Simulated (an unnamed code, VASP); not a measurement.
# Cross-check of Si31Se (substitutional Se in Si) between VASP and the unnamed code

Wanted: the spread between two codes on one cell, functional and k mesh. The cell is taken from a series of runs on this material, whose earlier steps may have relaxed, scaled, displaced or heated it; both programs get it as it stands.

Program: the unnamed code. Level of theory: plane waves, with VASP 6.6.1 beside it; HSE06. Results are calculated unless marked as measured.

In doubt: a hybrid run on one k-point, which bears on gaps, levels and energies.

### Step 1. Set-up

The cell holds 32 atoms: 31 Si and 1 Se. Its edges and angles: a = 9.474 Å, b = 9.474 Å, c = 9.474 Å, α = 109.5°, β = 109.5°, γ = 109.5°. It derives from Si (Si (Fd-3m)). Nearest the centre at fractional (0.500, 0.500, 0.500): Se32 at 0.01 Å, Si26 at 2.54 Å, Si25 at 2.55 Å, Si31 at 2.55 Å, Si22 at 2.55 Å, Si14 at 3.88 Å, Si6 at 3.89 Å, Si11 at 3.89 Å.

### Step 2. The unnamed code: single point, HSE06

The unnamed code runs on its default PAW (the set named soft_2) files.

A single point takes one fixed geometry, so differences don't come from the geometry; what else differs is listed under the comparison.

The input, input.yaml:

```yaml
crystal:
  lattice:
    - [-5.46978324, 5.46978324, 5.46978324]
    - [5.46978324, -5.46978324, 5.46978324]
    - [5.46978324, 5.46978324, -5.46978324]
  atoms:
    - { symbol: Si, position: [-0.000328173, 0.00010224, 0.500563228] }
    - { symbol: Si, position: [-0.003268939, 0.246779306, 0.247249448] }
    - { symbol: Si, position: [-0.000337945, 0.500093603, 0.000560124] }
    - { symbol: Si, position: [0.00258514, 0.749708969, 0.750171319] }
    - { symbol: Si, position: [0.246349164, -0.002831545, 0.24725274] }
    - { symbol: Si, position: [0.246346996, 0.246780795, -0.00234875] }
    - { symbol: Si, position: [0.250052036, 0.500093932, 0.753878159] }
    - { symbol: Si, position: [0.250059261, 0.753397226, 0.500566272] }
    - { symbol: Si, position: [0.499668855, 9.72e-05, 0.000570788] }
    - { symbol: Si, position: [0.499662809, 0.250476131, 0.753881591] }
    - { symbol: Se, position: [0.499656648, 0.500078658, 0.500565312] }
    - { symbol: Si, position: [0.499667869, 0.753406315, 0.250962148] }
    - { symbol: Si, position: [0.749264864, 0.00300222, 0.75016204] }
    - { symbol: Si, position: [0.752969985, 0.250486151, 0.500568561] }
    - { symbol: Si, position: [0.752973438, 0.500106457, 0.250962656] }
    - { symbol: Si, position: [0.749263169, 0.749692846, 0.003478435] }
    - { symbol: Si, position: [-0.000580832, -0.000147344, 0.25117242] }
    - { symbol: Si, position: [-0.000587565, 0.250705014, 0.000319044] }
    - { symbol: Si, position: [-0.000103145, 0.500098171, 0.751418296] }
    - { symbol: Si, position: [-9.1086e-05, 0.750959043, 0.500564424] }
    - { symbol: Si, position: [0.250285317, -0.000143263, 0.000331182] }
    - { symbol: Si, position: [0.248813722, 0.24924403, 0.749956676] }
    - { symbol: Si, position: [0.230799183, 0.500085056, 0.500564702] }
    - { symbol: Si, position: [0.248809971, 0.749472945, 0.249710207] }
    - { symbol: Si, position: [0.499663097, 0.000321952, 0.751423017] }
    - { symbol: Si, position: [0.499656102, 0.231217997, 0.500571921] }
    - { symbol: Si, position: [0.499658613, 0.500092017, 0.231708669] }
    - { symbol: Si, position: [0.499660169, 0.750949556, 0.000805035] }
    - { symbol: Si, position: [0.750527044, 0.000334591, 0.500563385] }
    - { symbol: Si, position: [0.749041102, 0.24925079, 0.249717802] }
    - { symbol: Si, position: [0.750517662, 0.500088509, 0.000801408] }
    - { symbol: Si, position: [0.768513422, 0.768940384, 0.769415374] }
  host:
    repeats: [1, 1, 1]
    atoms:
      - { symbol: Si, position: [0.0, 0.0, 0.5] }
      - { symbol: Si, position: [0.0, 0.25, 0.25] }
      # ... 30 more atoms of the perfect host
basis:
  ecutwfc: 420
  xc_grid: 2
hamiltonian:
  xc: hse06
kpoints:
  mp_grid: { grid: [1, 1, 1] }
scf:
  occupations: { method: fermi_dirac, width: 0.01 }
  max_iter: 120
output:
  forces: true
  charged_corrections:
    epsilon: 12.98
    static_epsilon: 12.98
    defect_position: [0.5, 0.5, 0.5]
  eigenvalues: true
checkpoint:
  read: "../relax2.run"
  write: "../point2.run"
  compress: false
  write_wavefunctions: true
  write_every: 100000
```

Command:

```console
> dft run input.yaml --threads 2 --pin off --max-ram 4710MiB --backend cpu --events-out ev --progress --plain --runs-dir out
```

Numbers of over 12 decimals in the logs are rounded to 6 here.

Output:

```text
Warning: at least one further symmetry operation maps every atom of the structure, as the run holds it, onto an atom to within 1.64e-5 (fractional), and is not used: to satisfy it, and what else the atoms miss by up to 2.00e-5, twice crystal.symmetry.tolerance (1.0e-5), an atom would have to move by the tolerance or more, and atoms are only ever moved by less. The run uses 1 unitary operations. The run imposes no operation that its atoms and lattice do not hold. Figures that only the operations left out would make equal are not made equal, and some can differ by far more than the structure misses those operations by: [rest of the remark cut]
Warning: checkpoint.read: hamiltonian.xc differs: saved pbe, current hse06; the SCF iterates under this deck's functional from the saved state
exact exchange: scf.exx.singularity resolves to wigner_seitz, which cuts the screened interaction at the faces of the exchange supercell's Wigner-Seitz cell, so that each pair interacts once, at the shortest of its separations (the periodic images that this leaves out come, for a point-like exchange hole, to about 0.019 eV on a filled level). The cut falls within the interaction's reach, and what an exchange supercel [...]
Engine: dft, x86_64-unknown-linux-gnu
Pseudopotentials: kind: paw
Pseudopotential: Si, paw, valence charge 4, recommended cutoff 420 eV (normal), Si.paw
Pseudopotential: Se, paw, valence charge 16, recommended cutoff 420 eV (normal), Se.paw
Functional definition: HSE06
  parameter a = 0.25
  parameter omega = 0.11/bohr
  exchange = pbe_x - a*pbe_x_sr(omega) + a*exact_x_sr(omega)
  correlation = pbe_c
Crystal: 32 atoms, lattice volume = 654.591 Å³
Basis set: ecut = 420 eV, 12839 PW (Γ), exchange–correlation on 128×128×128 points (8 copies of the dense FFT grid, shifted against one another)
Bands: 102, of which v1, the nominal top of the filled ones, is band 70 counted from 1 (69 counted from 0)
Symmetry: 1 space group operations
Space group: P1 (ITA 1), of the structure as read, at distance tolerance 8.7e-5 Å
k-points: 1
Non-local potential: Si, projectors of the file, l = 0: 2, l = 1: 2, l = 2: 2
Non-local potential: Se, projectors of the file, l = 0: 2, l = 1: 2, l = 2: 3, l = 3: 1
PAW form: soft (Blöchl's): semilocal exchange-correlation on the pseudo side does not see the compensation charge
PAW frozen core: Si, regenerated for the run's functional, and the local potential with it (the file was generated under x = pbe(κ = 0.804, μ = 0.219515), c = pbe(β = 0.066725))
PAW frozen core: Se, regenerated for the run's functional, and the local potential with it (the file was generated under x = pbe(κ = 0.804, μ = 0.219515), c = pbe(β = 0.066725))
PAW one-centre angular grid: Si, 110 points (default); XC on 64 Gauss nodes
PAW one-centre angular grid: Se, 590 points (default); XC on 64 Gauss nodes
Initial density: read from a saved state, or passed on in memory by an earlier SCF of this step, an earlier step, the calling program or the single point that the run made first
Initial wavefunctions: pseudopotential atomic-orbital guess
Functional: x = pbe(κ = 0.804, μ = 0.219515), c = pbe(β = 0.066725), warm-up for x = pbe(κ = 0.804, μ = 0.219515) + 0.25 (exact − pbe) at short range (hse, ω = 0.207870 Å⁻¹), c = pbe(β = 0.066725); HSE06 as pw.x's `hse` composes it (authors' and Libxc's form: `xc: wpbeh`)
iter 1 solved again at ethr=1.49e-4 eV; its pass at ethr=1.00e-1 eV (dr2=2.08e-1 eV) is discarded
[...]
preconditioner: auto → none  [insulator: Δε(μ)=0.673 eV  Ē_g=7.940 eV  σ=0.010 eV  W_gap=1.00  n_scr=86 (ndim 8)  ℏωp=16.5 eV  f_vac=0.000  D(μ)=0.00/eV (n_scr^D=0)]
SCF iter   2: F=—  HF=-25174.278057 eV  |F-HF|=—  |Δ(HF+E_count)|=   5.66e-2  Δρ=1.93e-3  dr2=3.15e-2  ethr=1.49e-4  ⟨swp⟩=5.0  Hψ=274  notcnv=0
SCF iter   3: F=—  HF=-25174.274969 eV  |F-HF|=—  |Δ(HF+E_count)|=   3.09e-3  Δρ=7.70e-4  dr2=4.72e-3  ethr=2.25e-5  ⟨swp⟩=4.0  Hψ=238  notcnv=0
SCF iter   4: F=—  HF=-25174.275331 eV  |F-HF|=—  |Δ(HF+E_count)|=   3.61e-4  Δρ=1.38e-4  dr2=4.76e-4  ethr=3.37e-6  ⟨swp⟩=5.0  Hψ=258  notcnv=0  defer=8
SCF iter   5: F=—  HF=-25174.275300 eV  |F-HF|=—  |Δ(HF+E_count)|=   3.01e-5  Δρ=6.22e-5  dr2=7.80e-5  ethr=3.40e-7  ⟨swp⟩=9.0  Hψ=244  notcnv=0  defer=1
iter 6 solved again at ethr=4.15e-9 eV; its pass at ethr=5.57e-8 eV (dr2=5.81e-6 eV) is discarded
SCF iter   6: F=-25174.275296 eV  HF=-25174.275298 eV  |F-HF|=1.28e-6  |Δ(HF+E_count)|=   2.78e-6  Δρ=2.14e-5  dr2=5.49e-6  ethr=4.15e-9  ⟨swp⟩=4.0  Hψ=387  notcnv=0
SCF 1 stopped early in 6 iterations: F = -25174.275296 eV  dr2 = 5.49e-6
  greatest PAW one-centre occupation: 1.000 electrons in one spin orbital (limit 2), on the Se atom at site 10 (counted from 0), in its partial waves of l = 2
Initial density: handed on by an earlier stage of this run
Initial wavefunctions: those handed on with the density
Functional: x = pbe(κ = 0.804, μ = 0.219515) + 0.25 (exact − pbe) at short range (hse, ω = 0.207870 Å⁻¹), c = pbe(β = 0.066725); HSE06 as pw.x's `hse` composes it (authors' and Libxc's form: `xc: wpbeh`)
[...]
SCF iter   4: F=—  HF=-25191.028279 eV  |F-HF|=—  |Δ(HF+E_count)|=   5.11e-2  Δρ=5.44e-4  dr2=1.49e-3  ethr=3.92e-8  ⟨swp⟩=5.0  Hψ=457  notcnv=0
SCF iter   5: F=—  HF=-25191.027774 eV  |F-HF|=—  |Δ(HF+E_count)|=   5.05e-4  Δρ=1.14e-4  dr2=3.16e-4  ethr=3.92e-8  ⟨swp⟩=4.0  Hψ=288  notcnv=0
SCF iter   6: F=—  HF=-25191.029613 eV  |F-HF|=—  |Δ(HF+E_count)|=   1.84e-3  Δρ=1.35e-4  dr2=2.82e-4  ethr=3.92e-8  ⟨swp⟩=5.0  Hψ=338  notcnv=0
SCF iter   7: F=-25191.029524 eV  HF=-25191.029541 eV  |F-HF|=1.67e-5  |Δ(HF+E_count)|=   7.21e-5  Δρ=2.34e-5  dr2=2.29e-5  ethr=3.92e-8  ⟨swp⟩=5.0  Hψ=251  notcnv=0
SCF 2 stopped early in 7 iterations: F = -25191.029524 eV  dr2 = 2.29e-5
  Residual-converged pass: ⟨swp⟩=4.0  Hψ=298  notcnv=0  max |occ|·‖R‖ = 5.3e-6 eV (tolerance 6.7e-6 eV)  dr2=2.33e-5  dr2_onsite=2.91e-7  max |Δocc| = 0.0e0
hybrid outer 1: dexx = +6.316e-2 eV, tail = 8.66e-5 eV
Exchange kernel: α = 0.2500, screened, ω = 0.2079 Å⁻¹, Wigner–Seitz truncation, v(0) = 842.9347 eV·Å³, q-mesh 1×1×1, nearest image of the exchange supercell L = 9.47 Å, pair-density grid 32×32×32, without the augmentation charges, whose exchange is taken in its separable form (sized by the pseudopotential files, 54×54×54 at the most)
Frozen-core exchange: fock
SCF iter   1: F=—  HF=-25191.029041 eV  |F-HF|=—  |Δ(HF+E_count)|=         —  Δρ=2.50e-5  dr2=5.08e-6  ethr=3.09e-7  ⟨swp⟩=7.0  Hψ=268  notcnv=0
preconditioner: auto → none  [insulator: Δε(μ)=0.946 eV  Ē_g=9.249 eV  σ=0.010 eV  W_gap=1.00  n_scr=86 (ndim 8)  ℏωp=16.5 eV  f_vac=0.000  D(μ)=0.00/eV (n_scr^D=0)]
SCF iter   2: F=—  HF=-25191.029041 eV  |F-HF|=—  |Δ(HF+E_count)|=   2.90e-7  Δρ=8.40e-6  dr2=1.03e-6  ethr=2.87e-9  ⟨swp⟩=4.0  Hψ=225  notcnv=0
SCF iter   3: F=—  HF=-25191.029043 eV  |F-HF|=—  |Δ(HF+E_count)|=   2.68e-6  Δρ=7.26e-6  dr2=9.15e-7  ethr=4.09e-10  ⟨swp⟩=6.0  Hψ=282  notcnv=0
SCF iter   4: F=—  HF=-25191.029043 eV  |F-HF|=—  |Δ(HF+E_count)|=   1.71e-7  Δρ=2.15e-6  dr2=2.17e-7  ethr=4.09e-10  ⟨swp⟩=3.0  Hψ=211  notcnv=0
SCF iter   5: F=—  HF=-25191.029043 eV  |F-HF|=—  |Δ(HF+E_count)|=   3.73e-8  Δρ=1.12e-6  dr2=2.79e-8  ethr=1.27e-10  ⟨swp⟩=3.0  Hψ=212  notcnv=0
SCF iter   6: F=-25191.029043 eV  HF=-25191.029043 eV  |F-HF|=1.06e-8  |Δ(HF+E_count)|=   1.07e-7  Δρ=1.10e-6  dr2=1.60e-8  ethr=6.19e-12  ⟨swp⟩=7.0  Hψ=345  notcnv=0
SCF 3 converged in 6 iterations: F = -25191.029043 eV  dr2 = 1.60e-8
  Residual-converged pass: ⟨swp⟩=2.0  Hψ=161  notcnv=0  max |occ|·‖R‖ = 1.5e-6 eV (tolerance 1.8e-6 eV)  dr2=1.60e-8  dr2_onsite=1.57e-10  max |Δocc| = 0.0e0
hybrid outer 2: dexx = +3.393e-6 eV, tail = 4.66e-8 eV, Δε = 4.15e-3 eV (about 1.33e-4 eV left of the loop's levels), ΔF = 1.84e-3 eV/Å (tail 4.82e-4)
WARN: the filled states extend beyond the cell (their overlap across the Brillouin zone is 0.119, against 0 in a metal and nearly 1 for localised states). With one k-point a hybrid's gap, moments and forces can then be wrong. Use a denser k-mesh, or a larger cell for a defect
hybrid SCF converged: 2 outer / 13 inner (+6 warm-up), last move |dexx| = 3.39e-6 eV, tail = 4.66e-8 eV
Stability not checked: this state was not tested for a lower state beside it, because the functional holds exact exchange (a hybrid, or Hartree-Fock), whose exchange loop this test does not read (fock_operator; see scf.lower_state_search)
Free energy (F): -25191.029043 eV
Frozen-core exchange: fock
Harris-Foulkes:  -25191.029043 eV  (|F-HF|=1.06e-8)
Internal energy: -25191.029043 eV  (E = F + TS)
E sigma→0 (E₀):  -25191.029043 eV
Fermi energy:    6.661808 eV
--- Per-component energies (eV) ---
  E_band       = -433.873623
  E_kinetic    = 1373.820241
  E_local      = -4322.022969  (includes V_loc(G=0)·N_el)
  E_nonlocal   = 182.371481
  E_hartree    = 1943.594033
  E_xc         = -1476.560422
  E_vxc        = -1260.205594  (∫ρ·V_xc dr)
  E_exx        = -241.138613  (= α·E_x^exact, valence–valence)
  E_paw        = -17913.597412  (= ΣΔE_a)
  E_vpaw       = 187.250545  (= ΣTr[D̂ρ^β])
  E_aug_tail   = -0.000453  (compensation charges beyond the density's cutoff)
  E_ewald      = -4734.591340
  E_core_change = -2.903586  (= ΣΔE_core)
  E_smearing   = -0.000000  (= −TS)
  E_closure    = -0.000000  (closes the sum)
  Σ components = -25191.029043   (vs F -25191.029043, Δ=0.00e0)
--- Forces (eV/Å), atoms counted from 1 ---
  atom   1  Si     0.00005585     0.00019629     0.00006586
  atom   2  Si     0.07392018    -0.00982011    -0.00957016
  atom   3  Si     0.00011602     0.00034854    -0.00012155
  atom   4  Si     0.07391845     0.00979674     0.00955596
  atom   5  Si    -0.00974486     0.07390484    -0.00989701
  atom   6  Si    -0.00997715    -0.00999867     0.07405831
  atom   7  Si     0.00993334    -0.07389669    -0.00987478
  atom   8  Si     0.00994725    -0.01027816    -0.07401291
  atom   9  Si     0.00019120     0.00002983    -0.00013479
  atom  10  Si    -0.07366985     0.00983689    -0.00997935
  atom  11  Se     0.00001776    -0.00002392     0.00013638
  atom  12  Si    -0.07408078    -0.01006209     0.00978432
  atom  13  Si     0.00990973     0.07428700     0.00981171
  atom  14  Si    -0.00985363     0.00981680    -0.07398135
  atom  15  Si    -0.01028010    -0.07376876     0.00978254
  atom  16  Si     0.00983220     0.00977173     0.07409410
  atom  17  Si    -0.27844655    -0.27840668     0.15043221
  atom  18  Si    -0.27836397     0.15074627    -0.27836292
  atom  19  Si    -0.27861992    -0.15039642     0.27861112
  atom  20  Si    -0.27837373     0.27860235    -0.15068454
  atom  21  Si     0.15048261    -0.27859406    -0.27846484
  atom  22  Si     0.27840083     0.27836076     0.15019672
  atom  23  Si     0.38932734    -0.38961261    -0.38948521
  atom  24  Si     0.27846908     0.15044018     0.27825908
  atom  25  Si    -0.15048110    -0.27864401     0.27868510
  atom  26  Si    -0.38980640     0.38929444    -0.38914385
  atom  27  Si    -0.38923625    -0.38961679     0.38959521
  atom  28  Si    -0.15057358     0.27862924    -0.27843083
  atom  29  Si     0.27854830    -0.27850381    -0.15069042
  atom  30  Si     0.15011833     0.27856963     0.27843084
  atom  31  Si     0.27869123    -0.15043651    -0.27841955
  atom  32  Si     0.38966956     0.38945013     0.38975688
  max |Σ_I F_I| component: 4.14e-5 eV/Å
--- Band table (eV) ---
  k-point 0: bands = [... 66 lower, 5.6599, 5.6600, 5.6600, 6.1940, 7.1405, 7.1406, 7.1406, 7.2486, ... 28 higher]
```

Wall time 26 s (2 threads of Intel Xeon at 2.60GHz (Ice Lake), shared host); peak memory 1 GiB.

[end of part 1 of 2]

[Lines on the potential files, build, host, timing and source positions are cut from VASP's logs without a mark.]

[Logs are printed without paths, hosts, clocks, repeated set-up lines and the standing remarks that a program may print on its own settings, such as how far it seeks lower states.]

[Hosts, paths, dates, database ids (printed as entryN), source tags and the programs' standing remarks are cut or masked in the printed files.]

[VASP runs that did not converge can be left out without a line of their own.]
